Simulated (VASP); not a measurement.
# FeNiPt2 (P4/mmm) in VASP: a series of runs

Runs on FeNiPt2. Level: PBEsol. Tasks: single point.

Everything below comes from runs of VASP 6.6.1. Logs are shortened: lines on timing, memory, paths and dates and some standing lists are left out, and cuts for length are marked.

## (1) The cell of the first run

Symmetry: P4/mmm, No. 123, tetragonal system. Conventional cell: a = 3.725 Å, b = 3.725 Å, c = 3.514 Å, α = 90.00°, β = 90.00°, γ = 90.00°. Within 3.8 Å of Fe (site symmetry 4/mmm) lie 8 Pt at 2.56 Å and 4 Ni at 2.63 Å and 6 Fe at 3.51 to 3.72 Å. Ni (site symmetry 4/mmm) has 8 Pt at 2.56 Å and 4 Fe at 2.63 Å and 6 Ni at 3.51 to 3.72 Å within 3.8 Å. Within 3.8 Å of Pt (site symmetry mmm) lie 4 Fe at 2.56 Å and 4 Ni at 2.56 Å and 10 Pt at 2.63 to 3.72 Å.

## (2) Single point, PBEsol, collinear spin, ferromagnetic start (12.19 Å³/atom)

File INCAR:

```
  PREC = Accurate
  ENCUT = 520
  EDIFF = 1E-6
  ISMEAR = -1
  SIGMA = 0.03
  LREAL = False
  LASPH = True
  NELM = 150
  ALGO = Normal
  ISIF = 2
  LWAVE = False
  LCHARG = True
  ISPIN = 2
  MAGMOM = 3 1.5 0.6 0.6
  LORBIT = 11
  LMAXMIX = 4
  GGA = PS
  LELF = True
  LVHAR = True
  NBANDS = 31
```

File KPOINTS:

```
Automatic mesh
0
Gamma
  8 8 8
```

File POSCAR:

```
FeNiPt2
1.0
    3.7247744344      0.0000000000      0.0000000000
    0.0000000000      3.7247744344      0.0000000000
    0.0000000000      0.0000000000      3.5140213676
Fe Ni Pt
1 1 2
Direct
    0.0000000000      0.0000000000      0.0000000000
    0.5000000000      0.5000000000      0.0000000000
    0.5000000000      0.0000000000      0.5000000000
    0.0000000000      0.5000000000      0.5000000000
```

Potentials or basis: VASP PAW PBE potentials, release 64 (Fe, Ni, Pt).

Launch:

```bash
cat potpaw_PBE.64/Fe/POTCAR potpaw_PBE.64/Ni/POTCAR potpaw_PBE.64/Pt/POTCAR > POTCAR
mpirun -np 1 vasp_std > vasp.out
```

OUTCAR:

```text
PREC = Accurate
   ENCUT = 520
   EDIFF = 1E-6
   ISMEAR = -1
   LREAL = False
   LASPH = True
   NELM = 150
   ISIF = 2
   ISPIN = 2
   LORBIT = 11
   GGA = PS

 ion  position               nearest neighbor table
   1  0.000  0.000  0.000-   3 2.56   4 2.56   3 2.56   4 2.56   4 2.56   4 2.56   3 2.56   3 2.56
                             2 2.63   2 2.63   2 2.63   2 2.63
   2  0.500  0.500  0.000-   3 2.56   4 2.56   3 2.56   4 2.56   3 2.56   3 2.56   4 2.56   4 2.56
                             1 2.63   1 2.63   1 2.63   1 2.63
   3  0.500  0.000  0.500-   1 2.56   2 2.56   1 2.56   2 2.56   2 2.56   2 2.56   1 2.56   1 2.56
                             4 2.63   4 2.63   4 2.63   4 2.63
   4  0.000  0.500  0.500-   1 2.56   2 2.56   1 2.56   2 2.56   1 2.56   1 2.56   2 2.56   2 2.56
                             3 2.63   3 2.63   3 2.63   3 2.63

  LATTYP: Found a simple tetragonal cell.
 ALAT       =     3.7247744344
 C/A-ratio  =     0.9434185692

  Lattice vectors:

 A1 = (   3.7247744344,   0.0000000000,   0.0000000000)
 A2 = (   0.0000000000,   3.7247744344,   0.0000000000)
 A3 = (   0.0000000000,   0.0000000000,   3.5140213676)

Analysis of symmetry for initial positions (statically):
=====================================================================
 Subroutine PRICEL returns:
 Original cell was already a primitive cell.

 Routine SETGRP: Setting up the symmetry group for a
 simple tetragonal supercell.

 Subroutine GETGRP returns: Found 16 space group operations
 (whereof 16 operations were pure point group operations)
 out of a pool of 16 trial point group operations.

The static configuration has the point symmetry D_4h.

Analysis of symmetry for dynamics (positions and initial velocities):
=====================================================================
 Subroutine PRICEL returns:
 Original cell was already a primitive cell.

 Routine SETGRP: Setting up the symmetry group for a
 simple tetragonal supercell.

 Subroutine GETGRP returns: Found 16 space group operations
 (whereof 16 operations were pure point group operations)
 out of a pool of 16 trial point group operations.

The dynamic configuration has the point symmetry D_4h.

Analysis of structural, dynamic, and magnetic symmetry:
=====================================================================
 Subroutine PRICEL returns:
 Original cell was already a primitive cell.

 Routine SETGRP: Setting up the symmetry group for a
 simple tetragonal supercell.

 Subroutine GETGRP returns: Found 16 space group operations
 (whereof 16 operations were pure point group operations)
 out of a pool of 16 trial point group operations.

The overall configuration has the point symmetry D_4h.

 Subroutine INISYM returns: Found 16 space group operations
 (whereof 16 operations are pure point group operations),
 and found     1 'primitive' translations

----------------------------------------------------------------------------------------

                                     Primitive cell

  volume of cell :      48.7533

  direct lattice vectors                    reciprocal lattice vectors
     3.724774434  0.000000000  0.000000000     0.268472633  0.000000000  0.000000000
     0.000000000  3.724774434  0.000000000     0.000000000  0.268472633  0.000000000
     0.000000000  0.000000000  3.514021368     0.000000000  0.000000000  0.284574251

  length of vectors
     3.724774434  3.724774434  3.514021368     0.268472633  0.268472633  0.284574251

  position of ions in fractional coordinates (direct lattice)
     0.000000000  0.000000000  0.000000000
     0.500000000  0.500000000  0.000000000
     0.500000000  0.000000000  0.500000000
     0.000000000  0.500000000  0.500000000

  ion indices of the primitive-cell ions
   primitive index   ion index
                 1           1
                 2           2
                 3           3
                 4           4

----------------------------------------------------------------------------------------

 KPOINTS: Automatic mesh

Automatic generation of k-mesh.
 Grid dimensions read from file:
 generate k-points for:    8    8    8

 Generating k-lattice:

  Cartesian coordinates                     Fractional coordinates (reciprocal lattice)
     0.033559079  0.000000000  0.000000000     0.125000000  0.000000000  0.000000000
     0.000000000  0.033559079  0.000000000     0.000000000  0.125000000  0.000000000
     0.000000000  0.000000000  0.035571781     0.000000000  0.000000000  0.125000000

  Length of vectors
     0.033559079  0.033559079  0.035571781

  Shift w.r.t. Gamma in fractional coordinates (k-lattice)
     0.000000000  0.000000000  0.000000000

 Subroutine IBZKPT returns following result:
 ===========================================

 Found     75 irreducible k-points:

 Following reciprocal coordinates:
            Coordinates               Weight
  0.000000  0.000000  0.000000      1.000000
[... 78 lines left out ...]
 cond. band min:      11.0829919481   @ k =   0.5000   0.2500   0.2500
 fundamental gap:      0.0015268123
 Fermi energy:        11.0818362051

 spin component 1

 k-point     1 :       0.0000    0.0000    0.0000
  band No.  band energies     occupation
      1       0.3062      1.00000
      2       3.0154      1.00000
      3       3.8669      1.00000
      4       3.8702      1.00000
      5       4.5701      1.00000
      6       4.5701      1.00000
[... 23 lines left out ...]
     30      22.9997      0.00000
     31      24.2064      0.00000

 k-point     2 :       0.1250    0.0000    0.0000
  band No.  band energies     occupation
      1       0.5310      1.00000
      2       3.1722      1.00000
      3       4.0039      1.00000
      4       4.0170      1.00000
      5       4.6228      1.00000
      6       4.6534      1.00000
[... 23 lines left out ...]
     30      23.1293      0.00000
     31      24.1600      0.00000

 k-point     3 :       0.2500    0.0000    0.0000
  band No.  band energies     occupation
      1       1.1798      1.00000
      2       3.5753      1.00000
      3       4.3597      1.00000
      4       4.4517      1.00000
      5       4.7319      1.00000
      6       4.8937      1.00000
[... 703 lines left out ...]
     30      24.7107      0.00000
     31      24.9637      0.00000

 k-point    24 :       0.5000    0.1250    0.1250
  band No.  band energies     occupation
      1       3.4407      1.00000
      2       3.5554      1.00000
      3       5.1153      1.00000
      4       5.5135      1.00000
      5       5.5826      1.00000
      6       5.6386      1.00000
[... 23 lines left out ...]
     30      24.5124      0.00000
     31      26.5232      0.00000

 [... further k-points ...]

 spin component 2

 k-point     1 :       0.0000    0.0000    0.0000
  band No.  band energies     occupation
      1       0.4420      1.00000
      2       3.3703      1.00000
      3       4.2074      1.00000
      4       4.2337      1.00000
      5       5.1631      1.00000
      6       5.1631      1.00000
[... 23 lines left out ...]
     30      23.3282      0.00000
     31      24.4379      0.00000

 k-point     2 :       0.1250    0.0000    0.0000
  band No.  band energies     occupation
      1       0.6676      1.00000
      2       3.5327      1.00000
      3       4.3577      1.00000
      4       4.3711      1.00000
      5       5.2532      1.00000
      6       5.2688      1.00000
[... 23 lines left out ...]
     30      23.6337      0.00000
     31      24.4114      0.00000

 k-point     3 :       0.2500    0.0000    0.0000
  band No.  band energies     occupation
      1       1.3199      1.00000
      2       3.9420      1.00000
      3       4.7531      1.00000
      4       4.8040      1.00000
      5       5.2734      1.00000
      6       5.5160      1.00000
[... 703 lines left out ...]
     30      25.1231      0.00000
     31      25.3487      0.00000

 k-point    24 :       0.5000    0.1250    0.1250
  band No.  band energies     occupation
      1       3.6523      1.00000
      2       3.7325      1.00000
      3       5.7505      1.00000
      4       5.7955      1.00000
      5       6.0697      1.00000
      6       6.0742      1.00000
[... 23 lines left out ...]
     30      25.0762      0.00000
     31      26.7764      0.00000

 [... further k-points ...]
[... 5 lines left out ...]
  --------------------------------------------------------------------------------------
  -------------------------------------------------------------------------------------
  Total        6.8602290      6.8602290      7.0424682      0.0000000     -0.0000000     -0.0000000
  in kB      225.4471982    225.4471982    231.4361121      0.0000000     -0.0000000     -0.0000000
  external PRESSURE =     227.4435028 kB  Pullay stress =       0.0000000 kB

 VOLUME and BASIS-vectors are now :
 -----------------------------------------------------------------------------
  energy-cutoff  :      520.00
  volume of cell :       48.75
      direct lattice vectors                 reciprocal lattice vectors
     3.724774434  0.000000000  0.000000000     0.268472633  0.000000000  0.000000000
     0.000000000  3.724774434  0.000000000     0.000000000  0.268472633  0.000000000
     0.000000000  0.000000000  3.514021368     0.000000000  0.000000000  0.284574251

 POSITION                                       TOTAL-FORCE (eV/Angst)
 -----------------------------------------------------------------------------------
      0.00000      0.00000      0.00000         0.000000      0.000000      0.000000
      1.86239      1.86239      0.00000         0.000000      0.000000      0.000000
      1.86239      0.00000      1.75701         0.000000      0.000000      0.000000
      0.00000      1.86239      1.75701         0.000000      0.000000      0.000000
 -----------------------------------------------------------------------------------
    total drift:                                0.000000      0.000000      0.000000

  FREE ENERGIE OF THE ION-ELECTRON SYSTEM (eV)
  ---------------------------------------------------
  free  energy   TOTEN  =       -29.4761307100 eV

  energy  without entropy=      -29.4649468424  energy(sigma->0) =      -29.47053878

 total charge

# of ion       s       p       d       tot
------------------------------------------
    1        0.463   0.561   6.184   7.208
    2        0.485   0.567   8.382   9.434
    3        0.755   0.786   8.129   9.670
    4        0.755   0.786   8.129   9.670
--------------------------------------------------
tot          2.458   2.701  30.822  35.982

 magnetization (x)

# of ion       s       p       d       tot
------------------------------------------
    1        0.013   0.018   2.910   2.941
    2       -0.008  -0.029   0.713   0.675
    3       -0.013  -0.038   0.403   0.352
    4       -0.013  -0.038   0.403   0.352
--------------------------------------------------
tot         -0.022  -0.086   4.428   4.320
```

Run time: 2.1 min. Hardware: 1 thread of Intel Xeon 6975P-C (Granite Rapids), shared host; peak memory 0.31 GiB.

Results:

| Item | Value |
| --- | --- |
| Free energy | -29.4761 eV |
| Pressure | 22.7 GPa |
| Net moment | 4.38 μB per cell |
| Site moments | Fe +2.94; Ni +0.68; Pt +0.35 μB |
| Valence electrons inside the program's atomic spheres | Fe 7.21; Ni 9.43; Pt 9.67 |

Stress tensor (GPa, compression positive):
```
22.54  0.00  0.00
 0.00 22.54  0.00
 0.00  0.00 23.14
```

Caveat: the cell stands under pressure; the PAW data sets were made with another functional, which shifts forces and pressure a little; spin-orbit coupling is left out, which moves the levels of the heavy elements.

## (3) Single point, PBEsol, collinear spin, ferromagnetic start (12.19 Å³/atom)

File INCAR:

```
SYSTEM = FeNiPt2
PREC = Accurate
ENCUT = 520
EDIFF = 1E-7
ISMEAR = -1
SIGMA = 0.03
LREAL = .FALSE.
LASPH = .TRUE.
NELM = 150
ALGO = Normal
ISIF = 2
LWAVE = .FALSE.
LCHARG = .FALSE.
ISPIN = 2
MAGMOM = 3 1.5 0.6 0.6
LORBIT = 11
LMAXMIX = 4
GGA = PS
NBANDS = 31
```

File KPOINTS:

```
regular mesh
0
G
  8 8 8
  0 0 0
```

POSCAR is that of step 2.

Potentials or basis: VASP PAW PBE potentials, release 64 (Fe, Ni, Pt).

Launch:

```bash
cat potpaw_PBE.64/Fe/POTCAR potpaw_PBE.64/Ni/POTCAR potpaw_PBE.64/Pt/POTCAR > POTCAR
mpirun -np 1 vasp_std > vasp.out
```

Run time: 2.1 min. Hardware: 1 thread of Intel Xeon 6975P-C (Granite Rapids), shared host; peak memory 0.31 GiB.

The run converged. Its results:

- Free energy: -29.4761 eV
- Pressure: 22.7 GPa
- Net moment: 4.38 μB per cell
- Site moments: Fe +2.94; Ni +0.68; Pt +0.35 μB
- Valence electrons inside the program's atomic spheres: Fe 7.21; Ni 9.43; Pt 9.67

Stress tensor (GPa, compression positive):
```
22.50  0.00  0.00
 0.00 22.50  0.00
 0.00  0.00 23.10
```

Levels at points of the mesh, in eV from the Fermi level:
Spin up:
| k point | band 19 | band 20 | band 21 | band 22 | band 23 | band 24 |
| --- | --- | --- | --- | --- | --- | --- |
| (0.00, 0.00, 0.00) | -0.21 | -0.21 | 0.74 | 1.27 | 1.27 | 2.57 |
| (0.50, 0.00, 0.00) | -1.65 | -1.11 | -0.33 | -0.24 | 7.33 | 7.39 |
| (0.50, 0.50, 0.00) | -1.90 | -1.81 | 0.04 | 0.09 | 2.38 | 2.38 |
| (0.00, 0.00, 0.50) | -1.77 | -1.20 | -0.94 | 0.74 | 7.34 | 7.34 |
| (0.50, 0.00, 0.50) | -1.85 | -1.67 | 0.87 | 0.92 | 1.80 | 1.85 |
| (0.50, 0.50, 0.50) | -0.70 | -0.70 | -0.43 | -0.31 | -0.31 | -0.25 |
Spin down:
| k point | band 13 | band 14 | band 15 | band 16 | band 17 | band 18 | band 19 | band 20 | band 21 | band 22 |
| --- | --- | --- | --- | --- | --- | --- | --- | --- | --- | --- |
| (0.00, 0.00, 0.00) | 0.14 | 0.49 | 0.49 | 0.91 | 1.05 | 1.12 | 1.27 | 1.41 | 1.41 | 1.73 |
| (0.50, 0.00, 0.00) | -1.36 | -1.31 | -1.30 | -0.54 | -0.33 | -0.16 | 0.05 | 0.48 | 0.84 | 1.73 |
| (0.50, 0.50, 0.00) | -2.27 | -1.93 | -1.63 | -1.51 | -1.49 | -0.31 | -0.31 | -0.11 | 1.67 | 1.91 |
| (0.00, 0.00, 0.50) | -2.27 | -1.58 | -1.38 | -0.67 | -0.60 | -0.60 | 0.12 | 0.19 | 0.84 | 1.06 |
| (0.50, 0.00, 0.50) | -2.54 | -2.21 | -1.40 | -1.14 | -1.03 | -0.09 | 0.10 | 0.27 | 1.49 | 2.23 |
| (0.50, 0.50, 0.50) | -0.87 | -0.87 | -0.76 | -0.70 | 0.17 | 0.17 | 0.33 | 0.79 | 0.87 | 1.09 |

Caveat: the cell stands under pressure; the PAW data sets were made with another functional, which shifts forces and pressure a little; spin-orbit coupling is left out, which moves the levels of the heavy elements.

## (4) Single point, PBEsol, collinear spin, ferromagnetic start (15.98 Å³/atom)

This run uses another cell than the first one, of 15.98 Å³/atom.

File INCAR:

```
ALGO = Normal
EDIFF = 1E-6
ENCUT = 520
GGA = PS
ISIF = 2
ISMEAR = -1
ISPIN = 2
LASPH = T
LCHARG = T
LELF = T
LMAXMIX = 4
LORBIT = 11
LREAL = F
LVHAR = T
LWAVE = F
MAGMOM = 3 1.5 0.6 0.6
NBANDS = 31
NELM = 150
PREC = Accurate
SIGMA = 0.03
```

File KPOINTS:

```
k-points
0
Gamma
  8 8 8
```

File POSCAR:

```
FeNiPt2
1.0
    4.0767412126      0.0000000000      0.0000000000
    0.0000000000      4.0767412126      0.0000000000
    0.0000000000      0.0000000000      3.8460733618
Fe Ni Pt
1 1 2
Direct
    0.0000000000      0.0000000000      0.0000000000
    0.5000000000      0.5000000000      0.0000000000
    0.5000000000      0.0000000000      0.5000000000
    0.0000000000      0.5000000000      0.5000000000
```

Launch:

```bash
cat potpaw_PBE.64/Fe/POTCAR potpaw_PBE.64/Ni/POTCAR potpaw_PBE.64/Pt/POTCAR > POTCAR
mpirun -np 1 vasp_std > vasp.out
```

Run time: 3 min. Hardware: 1 thread of Intel Xeon 8481C, shared host; peak memory 0.37 GiB.

It converged, with:

* Free energy: -28.5167 eV
* Pressure: -28.8 GPa
* Net moment: 5.01 μB per cell
* Site moments: Fe +3.35; Ni +0.88; Pt +0.39 μB
* Valence electrons inside the program's atomic spheres: Fe 6.65; Ni 8.95; Pt 9.06

Stress tensor (GPa, compression positive):
```
-29.39   0.00   0.00
  0.00 -29.39   0.00
  0.00   0.00 -27.77
```

Levels at points of the mesh, in eV from the Fermi level:
Spin up:
```
           k point  band 18  band 19  band 20  band 21  band 22  band 23  band 24  band 25  band 26  band 27
(0.00, 0.00, 0.00)    -0.53    -0.48    -0.48     0.20     1.45     1.45     2.50     5.92     7.77     8.35
(0.50, 0.00, 0.00)    -1.51    -1.51    -1.01    -0.98    -0.50     5.99     6.13     6.77     6.95     7.20
(0.50, 0.50, 0.00)    -1.70    -1.48    -1.42    -0.46    -0.33     1.40     1.40     9.55     9.55     9.57
(0.00, 0.00, 0.50)    -1.45    -1.44    -1.34    -0.84     0.20     6.02     6.02     6.12     6.78     7.28
(0.50, 0.00, 0.50)    -1.55    -1.52    -1.36    -0.02     0.30     1.02     1.16     9.08     9.37     9.54
(0.50, 0.50, 0.50)    -0.56    -0.56    -0.46    -0.33    -0.33    -0.33     0.01     3.51     3.51     5.20
```
Spin down:
```tsv
k point	band 13	band 14	band 15	band 16	band 17	band 18	band 19	band 20	band 21	band 22
(0.00, 0.00, 0.00)	0.09	0.38	0.38	0.55	0.69	0.85	0.88	1.18	1.18	1.57
(0.50, 0.00, 0.00)	-0.76	-0.76	-0.73	-0.31	-0.11	0.00	0.22	0.38	0.65	1.17
(0.50, 0.50, 0.00)	-1.33	-1.22	-1.12	-1.04	-0.82	-0.04	-0.04	0.12	1.25	1.42
(0.00, 0.00, 0.50)	-1.49	-1.20	-0.77	-0.57	-0.23	-0.23	0.24	0.35	0.56	0.65
(0.50, 0.00, 0.50)	-1.74	-1.34	-0.80	-0.61	-0.60	0.06	0.24	0.27	1.05	1.61
(0.50, 0.50, 0.50)	-0.23	-0.23	-0.16	0.00	0.13	0.13	0.22	0.63	0.68	0.75
```

Caveat: the cell stands under tension; the PAW data sets were made with another functional, which shifts forces and pressure a little; spin-orbit coupling is left out, which moves the levels of the heavy elements.
